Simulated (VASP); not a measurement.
# CaMg in VASP: notebook

CaMg is run at these levels: PBEsol; tasks: single point.

Everything below comes from runs of VASP 6.6.1. Logs are shortened: lines on timing, memory, paths and dates and some standing lists are left out, and cuts for length are marked.

### Step 1. The cell of the first run

The typed cell holds 4 atoms: a = 3.454 Å, b = 3.418 Å, c = 11.289 Å, α = 89.39°, β = 89.11°, γ = 118.70°.

### Step 2. Single point, PBEsol (atoms moved at random and the cell strained at random)

INCAR reads:

```
PREC = Accurate
ENCUT = 520
EDIFF = 1E-7
ISMEAR = 0
SIGMA = 0.1
LREAL = F
LASPH = T
NELM = 100
ALGO = Normal
ISIF = 2
LWAVE = F
LCHARG = F
GGA = PS
NBANDS = 20
```

KPOINTS reads:

```
Automatic mesh
0
Gamma
  12 12 4
```

POSCAR reads:

```
CaMg
1.0
    3.4533679349      0.0492044653      0.0272752025
   -1.6840716506      2.9737553375      0.0185184783
    0.0850169925      0.1157364658     11.2879894842
Ca Mg
2 2
Direct
    0.6662783733      0.3349050235      0.6412335924
    0.3352128973      0.6661141959      0.3588087521
    0.3275954031      0.6691210519      0.8897357799
    0.6709133263      0.3298597287      0.1102218756
```

Potentials or basis: VASP PAW PBE potentials, release 64 (Ca_sv, Mg).

The run is started by

```
cat potpaw_PBE.64/Ca_sv/POTCAR potpaw_PBE.64/Mg/POTCAR > POTCAR
mpirun -np 1 vasp_std > vasp.out
```

OUTCAR:

```text
PREC = Accurate
   ENCUT = 520
   EDIFF = 1E-7
   ISMEAR = 0
   LREAL = F
   LASPH = T
   NELM = 100
   ISIF = 2
   GGA = PS

 ion  position               nearest neighbor table
   1  0.666  0.335  0.641-   3 3.41
   2  0.335  0.666  0.359-   4 3.41
   3  0.328  0.669  0.890-   4 3.15   4 3.21   4 3.22   1 3.41
   4  0.671  0.330  0.110-   3 3.15   3 3.21   3 3.22   2 3.41

  LATTYP: Found a triclinic cell.
 ALAT       =     3.4538261551
 B/A-ratio  =     1.7115929899
 C/A-ratio  =     3.2685208882
 COS(alpha) =     0.0029540530
 COS(beta)  =     0.0155725400
 COS(gamma) =     0.8619004422

  Lattice vectors:

 A1 = (  -3.4533679349,  -0.0492044653,  -0.0272752025)
 A2 = (  -5.1374395855,   2.9245508722,  -0.0087567242)
 A3 = (  -0.0850169925,  -0.1157364658, -11.2879894842)

Analysis of symmetry for initial positions (statically):
=====================================================================
 Subroutine PRICEL returns:
 Original cell was already a primitive cell.

 Routine SETGRP: Setting up the symmetry group for a
 triclinic supercell.

 Subroutine GETGRP returns: Found  1 space group operations
 (whereof  1 operations were pure point group operations)
 out of a pool of  2 trial point group operations.

The static configuration has the point symmetry C_1 .

Analysis of symmetry for dynamics (positions and initial velocities):
=====================================================================
 Subroutine PRICEL returns:
 Original cell was already a primitive cell.

 Routine SETGRP: Setting up the symmetry group for a
 triclinic supercell.

 Subroutine GETGRP returns: Found  1 space group operations
 (whereof  1 operations were pure point group operations)
 out of a pool of  2 trial point group operations.

The dynamic configuration has the point symmetry C_1 .

 Subroutine INISYM returns: Found  1 space group operations
 (whereof  1 operations are pure point group operations),
 and found     1 'primitive' translations

----------------------------------------------------------------------------------------

                                     Primitive cell

  volume of cell :     116.8375

  direct lattice vectors                    reciprocal lattice vectors
     3.453367935  0.049204465  0.027275203     0.287284232  0.162716209 -0.003832059
    -1.684071651  2.973755338  0.018518478    -0.004726759  0.333619405 -0.003385021
     0.085016992  0.115736466 11.287989484    -0.000686411 -0.000940490  0.088604548

  length of vectors
     3.453826155  3.417551911 11.288902932     0.330187037  0.333670058  0.088612198

  position of ions in fractional coordinates (direct lattice)
     0.666278373  0.334905023  0.641233592
     0.335212897  0.666114196  0.358808752
     0.327595403  0.669121052  0.889735780
     0.670913326  0.329859729  0.110221876

  ion indices of the primitive-cell ions
   primitive index   ion index
                 1           1
                 2           2
                 3           3
                 4           4

----------------------------------------------------------------------------------------

 KPOINTS: Automatic mesh

Automatic generation of k-mesh.
 Grid dimensions read from file:
 generate k-points for:   12   12    4

 Generating k-lattice:

  Cartesian coordinates                     Fractional coordinates (reciprocal lattice)
     0.023940353  0.013559684 -0.000319338     0.083333333 -0.000000000  0.000000000
    -0.000393897  0.027801617 -0.000282085     0.000000000  0.083333333  0.000000000
    -0.000171603 -0.000235123  0.022151137     0.000000000  0.000000000  0.250000000

  Length of vectors
     0.027515586  0.027805838  0.022153049

  Shift w.r.t. Gamma in fractional coordinates (k-lattice)
     0.000000000  0.000000000  0.000000000

 Subroutine IBZKPT returns following result:
 ===========================================

 Found    292 irreducible k-points:

 Following reciprocal coordinates:
            Coordinates               Weight
  0.000000  0.000000  0.000000      1.000000
  0.083333  0.000000  0.000000      2.000000
  0.166667  0.000000  0.000000      2.000000
  0.250000  0.000000  0.000000      2.000000
  0.333333  0.000000  0.000000      2.000000
  0.416667  0.000000  0.000000      2.000000
[... 16 lines left out ...]
  0.250000  0.166667  0.000000      2.000000
  0.333333  0.166667  0.000000      2.000000
 [... further k-points ...]
   k-points           NKPTS =    292   k-points in BZ     NKDIM =    292   number of bands    NBANDS=     20
   number of dos      NEDOS =    301   number of ions     NIONS =      4
   total plane-waves  NPLWV =  65856
   dimension x,y,z NGX =    28 NGY =   28 NGZ =   84
   dimension x,y,z NGXF=    56 NGYF=   56 NGZF=  168
   ions per type =               2   2
   NGX,Y,Z   is equivalent  to a cutoff of  13.48, 13.62, 12.37 a.u.
   NGXF,Y,Z  is equivalent  to a cutoff of  26.95, 27.24, 24.74 a.u.
 SYSTEM =  unknown system
   PREC   = accura    normal or accurate (medium, high low for compatibility)
   ISTART =      0    job   : 0-new  1-cont  2-samecut
   ICHARG =      2    charge: 1-file 2-atom 10-const
   ISPIN  =      1    spin polarized calculation?
   LNONCOLLINEAR =      F non collinear calculations
   LSORBIT =      F    spin-orbit coupling
   LASPH  =      T    aspherical Exc in radial PAW
   ENCUT  =  520.0 eV  38.22 Ry    6.18 a.u.   6.42  6.35 20.99*2*pi/ulx,y,z
   NELM   =    100;   NELMIN=  2; NELMDL= -5     # of ELM steps
   EDIFF  = 0.1E-06   stopping-criterion for ELM
   LREAL  =      F    real-space projection
   EDIFFG = 0.1E-05   stopping-criterion for IOM
   NSW    =      0    number of steps for IOM
   IBRION =     -1    ionic relax: 0-MD 1-quasi-New 2-CG
   NFREE  =      0    steps in history (QN), initial steepest desc. (CG)
   ISIF   =      2    stress and relaxation
   ISYM   =      2    0-nonsym 1-usesym 2-fastsym
   POTIM  = 0.5000    time-step for ionic-motion
   TEBEG  =    0.0;   TEEND  =   0.0 temperature during run
   PSTRESS=    0.0 pullay stress
   NELECT =      24.0000    total number of electrons
   NUPDOWN=      -1.0000    fix difference up-down
   EMIN   =  10.00;   EMAX   =-10.00  energy-range for DOS
   EFERMI =   0.00;   METHOD = LEGACY
   ISMEAR =     0;   SIGMA  =   0.10  broadening in eV -4-tet -1-fermi 0-gaus
   EFERMI_NEDOS =   21; number of points for ismear=-14 and -15
   IALGO  =     38    algorithm
   IMIX   =      4    mixing-type and parameters
     AMIX     =   0.40;   BMIX     =  1.00
     AMIX_MAG =   1.60;   BMIX_MAG =  1.00
  volume/ion in A,a.u.               =      29.21       197.11
  Fermi-wavevector in a.u.,A,eV,Ry     =   0.965942  1.825366 12.694839  0.933044
  Thomas-Fermi vector in A             =   2.095702
   LORBIT       =      0    0 simple, 1 ext, 2 COOP (PROOUT), +10 PAW based schemes
   GGA     = PS    functional components
   LHFCALC =     F    Hartree Fock is set to
   AEXX    =    0.0000 exact exchange contribution
   IVDW    =     0    specifies the selected vdW correction
   LEPSILON=     F    determine dielectric tensor
   LRPA    =     F    only Hartree local field effects (RPA)
 non-spin polarized calculation
 Gauss-broadening in eV      SIGMA  =   0.10
  energy-cutoff  :      520.00
  volume of cell :      116.84
 maximum number of plane-waves:      3183
 NGX is ok and might be reduce to    28
   NGX = 13   NGY = 13   NGZ = 41

 number of electron      24.0000000 magnetization

 Free energy of the ion-electron system (eV)
  ---------------------------------------------------
  ext. energy  EPLUGINS =         0.00000000
  ---------------------------------------------------
  free energy    TOTEN  =        -7.33604136 eV

  energy without entropy =       -7.31978100  energy(sigma->0) =       -7.32791118

 E-fermi :   2.4959     XC(G=0):  -8.4488

 val. band max:        2.4950378723   @ k =  -0.4167  -0.2500   0.2500
 cond. band min:       2.4972106550   @ k =   0.4167  -0.0833   0.2500
 fundamental gap:      0.0021727828
 Fermi energy:         2.4958516564

 k-point     1 :       0.0000    0.0000    0.0000
  band No.  band energies     occupation
      1     -38.7498      2.00000
      2     -38.7374      2.00000
      3     -19.8794      2.00000
      4     -19.7567      2.00000
      5     -19.6928      2.00000
      6     -19.6844      2.00000
[... 12 lines left out ...]
     19       6.0472      0.00000
     20       6.6681      0.00000

 k-point     2 :       0.0833    0.0000    0.0000
  band No.  band energies     occupation
      1     -38.7467      2.00000
      2     -38.7347      2.00000
      3     -19.8741      2.00000
      4     -19.7568      2.00000
      5     -19.7156      2.00000
      6     -19.7054      2.00000
[... 12 lines left out ...]
     19       5.8939      0.00000
     20       6.7054      0.00000

 k-point     3 :       0.1667    0.0000    0.0000
  band No.  band energies     occupation
      1     -38.7381      2.00000
      2     -38.7273      2.00000
      3     -19.8606      2.00000
      4     -19.7910      2.00000
      5     -19.7709      2.00000
      6     -19.7435      2.00000
[... 12 lines left out ...]
     19       5.9396      0.00000
     20       6.5318      0.00000

 k-point     4 :       0.2500    0.0000    0.0000
  band No.  band energies     occupation
      1     -38.7263      2.00000
      2     -38.7172      2.00000
      3     -19.8809      2.00000
      4     -19.8737      2.00000
      5     -19.8231      2.00000
      6     -19.7412      2.00000
[... 12 lines left out ...]
     19       6.2813      0.00000
     20       6.3489      0.00000

 k-point     5 :       0.3333    0.0000    0.0000
  band No.  band energies     occupation
      1     -38.7142      2.00000
      2     -38.7073      2.00000
      3     -19.9685      2.00000
      4     -19.9566      2.00000
      5     -19.8047      2.00000
      6     -19.7454      2.00000
[... 12 lines left out ...]
     19       6.0441      0.00000
     20       6.5219      0.00000

 k-point     6 :       0.4167    0.0000    0.0000
  band No.  band energies     occupation
      1     -38.7050      2.00000
      2     -38.7004      2.00000
      3     -20.0330      2.00000
      4     -20.0193      2.00000
      5     -19.7841      2.00000
      6     -19.7598      2.00000
[... 12 lines left out ...]
     19       5.9197      0.00000
     20       6.5473      0.00000

 k-point     7 :       0.5000    0.0000    0.0000
  band No.  band energies     occupation
      1     -38.7014      2.00000
      2     -38.6981      2.00000
      3     -20.0564      2.00000
      4     -20.0421      2.00000
      5     -19.7747      2.00000
      6     -19.7649      2.00000
[... 12 lines left out ...]
     19       5.8747      0.00000
     20       6.6925      0.00000
[... 277 lines left out ...]
 k-point    20 :      -0.0000    0.1667    0.0000
  band No.  band energies     occupation
      1     -38.7374      2.00000
      2     -38.7264      2.00000
      3     -19.8601      2.00000
      4     -19.7875      2.00000
      5     -19.7709      2.00000
      6     -19.7428      2.00000
[... 12 lines left out ...]
     19       5.8665      0.00000
     20       6.4497      0.00000

 k-point    21 :       0.0833    0.1667    0.0000
  band No.  band energies     occupation
      1     -38.7303      2.00000
      2     -38.7203      2.00000
      3     -19.8544      2.00000
      4     -19.8312      2.00000
      5     -19.8109      2.00000
      6     -19.7417      2.00000
[... 12 lines left out ...]
     19       6.1124      0.00000
     20       6.3277      0.00000

 k-point    22 :       0.1667    0.1667    0.0000
  band No.  band energies     occupation
      1     -38.7201      2.00000
      2     -38.7117      2.00000
      3     -19.8915      2.00000
      4     -19.8879      2.00000
      5     -19.8183      2.00000
      6     -19.7647      2.00000
[... 12 lines left out ...]
     19       6.1402      0.00000
     20       6.4090      0.00000

 k-point    23 :       0.2500    0.1667    0.0000
  band No.  band energies     occupation
      1     -38.7094      2.00000
      2     -38.7032      2.00000
      3     -19.9528      2.00000
      4     -19.9447      2.00000
      5     -19.8111      2.00000
      6     -19.7913      2.00000
[... 12 lines left out ...]
     19       5.5454      0.00000
     20       5.8177      0.00000

 k-point    24 :       0.3333    0.1667    0.0000
  band No.  band energies     occupation
      1     -38.7009      2.00000
      2     -38.6970      2.00000
      3     -20.0020      2.00000
      4     -19.9893      2.00000
      5     -19.8286      2.00000
      6     -19.8115      2.00000
[... 12 lines left out ...]
     19       5.2770      0.00000
     20       5.8320      0.00000

 [... further k-points ...]
[... 5 lines left out ...]
  --------------------------------------------------------------------------------------
  -------------------------------------------------------------------------------------
  Total        1.8906564      1.9070118      0.1864574     -0.2492219     -0.1968176     -0.1545350
  in kB       25.9263201     26.1505992      2.5568650     -3.4175465     -2.6989339     -2.1191183
  external PRESSURE =      18.2112615 kB  Pullay stress =       0.0000000 kB

 VOLUME and BASIS-vectors are now :
 -----------------------------------------------------------------------------
  energy-cutoff  :      520.00
  volume of cell :      116.84
      direct lattice vectors                 reciprocal lattice vectors
     3.453367935  0.049204465  0.027275203     0.287284232  0.162716209 -0.003832059
    -1.684071651  2.973755338  0.018518478    -0.004726759  0.333619405 -0.003385021
     0.085016992  0.115736466 11.287989484    -0.000686411 -0.000940490  0.088604548

 POSITION                                       TOTAL-FORCE (eV/Angst)
 -----------------------------------------------------------------------------------
      1.79142      1.10292      7.26261         0.029420      0.009425      0.069483
      0.06633      2.03888      4.07171        -0.031370     -0.011677     -0.070102
      0.08010      2.10890     10.06465        -0.009157     -0.001777     -0.004561
      1.77077      1.02669      1.26859         0.011107      0.004030      0.005181
 -----------------------------------------------------------------------------------
    total drift:                               -0.000018     -0.000002      0.000005

  FREE ENERGIE OF THE ION-ELECTRON SYSTEM (eV)
  ---------------------------------------------------
  free  energy   TOTEN  =        -7.3360413560 eV

  energy  without entropy=       -7.3197810016  energy(sigma->0) =       -7.32791118
```

Run time: 7.4 min. Hardware: 1 thread of Intel Xeon Platinum 8488C (Sapphire Rapids), shared host; peak memory 0.74 GiB.

Results:

| Item | Value |
| --- | --- |
| Free energy | -7.3360 eV |
| Pressure | 1.8 GPa |
| Largest force | 0.078 eV/Å |
| Band gap on the k mesh | zero (bands 12 and 13 overlap by 0.91 eV) |

Forces on the atoms (eV/Å):
```
Ca   0.029  0.009  0.069
Ca  -0.031 -0.012 -0.070
Mg  -0.009 -0.002 -0.005
Mg   0.011  0.004  0.005
```

Stress tensor (GPa, compression positive):
```
 2.59 -0.34 -0.21
-0.34  2.62 -0.27
-0.21 -0.27  0.26
```

Levels at points of the mesh, in eV from the Fermi level:
```
           k point  band 8  band 9  band 10  band 11  band 12  band 13  band 14  band 15  band 16  band 17
(0.00, 0.00, 0.00)  -22.17   -5.75    -4.08    -3.72    -1.09    -0.55     1.53     2.62     2.76     2.94
(0.50, 0.00, 0.00)  -22.24   -1.90    -1.71    -0.91    -0.67    -0.31     0.22     0.57     1.50     1.60
(0.00, 0.50, 0.00)  -22.23   -1.82    -1.62    -0.84    -0.72    -0.14     0.18     0.48     1.70     1.90
(0.50, 0.50, 0.00)  -22.23   -1.69    -1.54    -0.81    -0.63    -0.11     0.34     0.53     1.67     1.90
(0.00, 0.00, 0.50)  -22.17   -5.70    -4.55    -2.51    -2.50     0.43     1.11     2.62     2.76     2.94
(0.50, 0.00, 0.50)  -22.24   -1.88    -1.73    -0.99    -0.51    -0.41     0.32     0.45     1.54     1.74
(0.00, 0.50, 0.50)  -22.23   -1.80    -1.66    -0.90    -0.44    -0.35     0.22     0.40     1.72     2.10
(0.50, 0.50, 0.50)  -22.23   -1.68    -1.58    -0.84    -0.36    -0.33     0.35     0.48     1.70     2.11
```

Caveat: the cell differs from its parent crystal (atoms moved at random and the cell strained at random); the PAW data sets were made with another functional, which shifts forces and pressure a little.

### Step 3. Single point, PBEsol (strained and its atoms moved)

INCAR reads:

```
ALGO = Normal
EDIFF = 1E-7
ENCUT = 520
GGA = PS
ISIF = 2
ISMEAR = 0
LASPH = T
LCHARG = F
LREAL = F
LWAVE = F
NBANDS = 20
NELM = 100
PREC = Accurate
SIGMA = 0.1
```

KPOINTS reads:

```
k-points
0
Gamma
  12 12 4
```

POSCAR reads:

```
CaMg
1.0
    3.5438488732      0.1379761576      0.1060096203
   -1.6524335790      3.1380533137     -0.1060103750
    0.3304327108     -0.1907781312     10.6791544619
Ca Mg
2 2
Direct
    0.6397126423      0.3338340783      0.6497680645
    0.3338340783      0.6397126423      0.3502319355
    0.3321455344      0.6943077450      0.8995540377
    0.6943077450      0.3321455344      0.1004459623
```

Potentials or basis: VASP PAW PBE potentials, release 64 (Ca_sv, Mg).

The run is started by

```
cat potpaw_PBE.64/Ca_sv/POTCAR potpaw_PBE.64/Mg/POTCAR > POTCAR
mpirun -np 1 vasp_std > vasp.out
```

OUTCAR:

```text
EDIFF = 1E-7
   ENCUT = 520
   GGA = PS
   ISIF = 2
   ISMEAR = 0
   LASPH = T
   LREAL = F
   NELM = 100
   PREC = Accurate

 ion  position               nearest neighbor table
   1  0.640  0.334  0.650-   3 3.22
   2  0.334  0.640  0.350-   4 3.22
   3  0.332  0.694  0.900-   4 2.94   4 2.94   4 3.16   1 3.22
   4  0.694  0.332  0.100-   3 2.94   3 2.94   3 3.16   2 3.22

  LATTYP: Found a base centered monoclinic cell.
 ALAT       =     6.0038959638
 B/A-ratio  =     0.6300629484
[... 201 lines left out ...]
      6     -20.0016      2.00000
[... 541 lines left out ...]
     19       5.3483      0.00000
     20       5.5335      0.00000

 [... further k-points ...]
[... 5 lines left out ...]
  --------------------------------------------------------------------------------------
  -------------------------------------------------------------------------------------
  Total        1.1098501      0.8026061      1.6783510     -0.2660818      0.4660836     -0.8072809
  in kB       14.6905276     10.6236936     22.2154877     -3.5219910      6.1693135    -10.6855706
  external PRESSURE =      15.8432363 kB  Pullay stress =       0.0000000 kB

 VOLUME and BASIS-vectors are now :
 -----------------------------------------------------------------------------
  energy-cutoff  :      520.00
  volume of cell :      121.04
      direct lattice vectors                 reciprocal lattice vectors
     3.543848873  0.137976158  0.106009620     0.276692563  0.145499133 -0.005962103
    -1.652433579  3.138053314 -0.106010375    -0.012340246  0.312372201  0.005962214
     0.330432711 -0.190778131 10.679154462    -0.002869166  0.001656534  0.093758743

 POSITION                                       TOTAL-FORCE (eV/Angst)
 -----------------------------------------------------------------------------------
      1.93011      1.01189      6.97140         0.183814     -0.071472     -0.116855
      0.24170      1.98670      3.70775        -0.153804      0.123452      0.116855
      0.32702      2.05299      9.56808        -0.092893      0.018979     -0.266359
      1.94486      1.11893      1.11107         0.062883     -0.070958      0.266359
 -----------------------------------------------------------------------------------
    total drift:                                0.000131      0.000226      0.000001

  FREE ENERGIE OF THE ION-ELECTRON SYSTEM (eV)
  ---------------------------------------------------
  free  energy   TOTEN  =        -7.3017863664 eV

  energy  without entropy=       -7.2855119883  energy(sigma->0) =       -7.29364918
```

Wall time 3.1 min (1 thread of AMD EPYC 9R45 (Zen 5), shared host); peak memory 0.49 GiB.

What came out:

```yaml
Free_energy: -7.3018 eV
Pressure: 1.6 GPa
Largest_force: 0.283 eV/Å
Band_gap_on_the_k_mesh: zero (bands 12 and 13 overlap by 0.79 eV)
```

Forces in eV/Å, atoms in the order of the input:
```
Ca   0.184 -0.071 -0.117
Ca  -0.154  0.123  0.117
Mg  -0.093  0.019 -0.266
Mg   0.063 -0.071  0.266
```

Stress tensor (GPa, compression positive):
```
 1.47 -0.35 -1.07
-0.35  1.06  0.62
-1.07  0.62  2.22
```

Caveat: the cell differs from its parent crystal (strained and its atoms moved); the PAW data sets were made with another functional, which shifts forces and pressure a little.
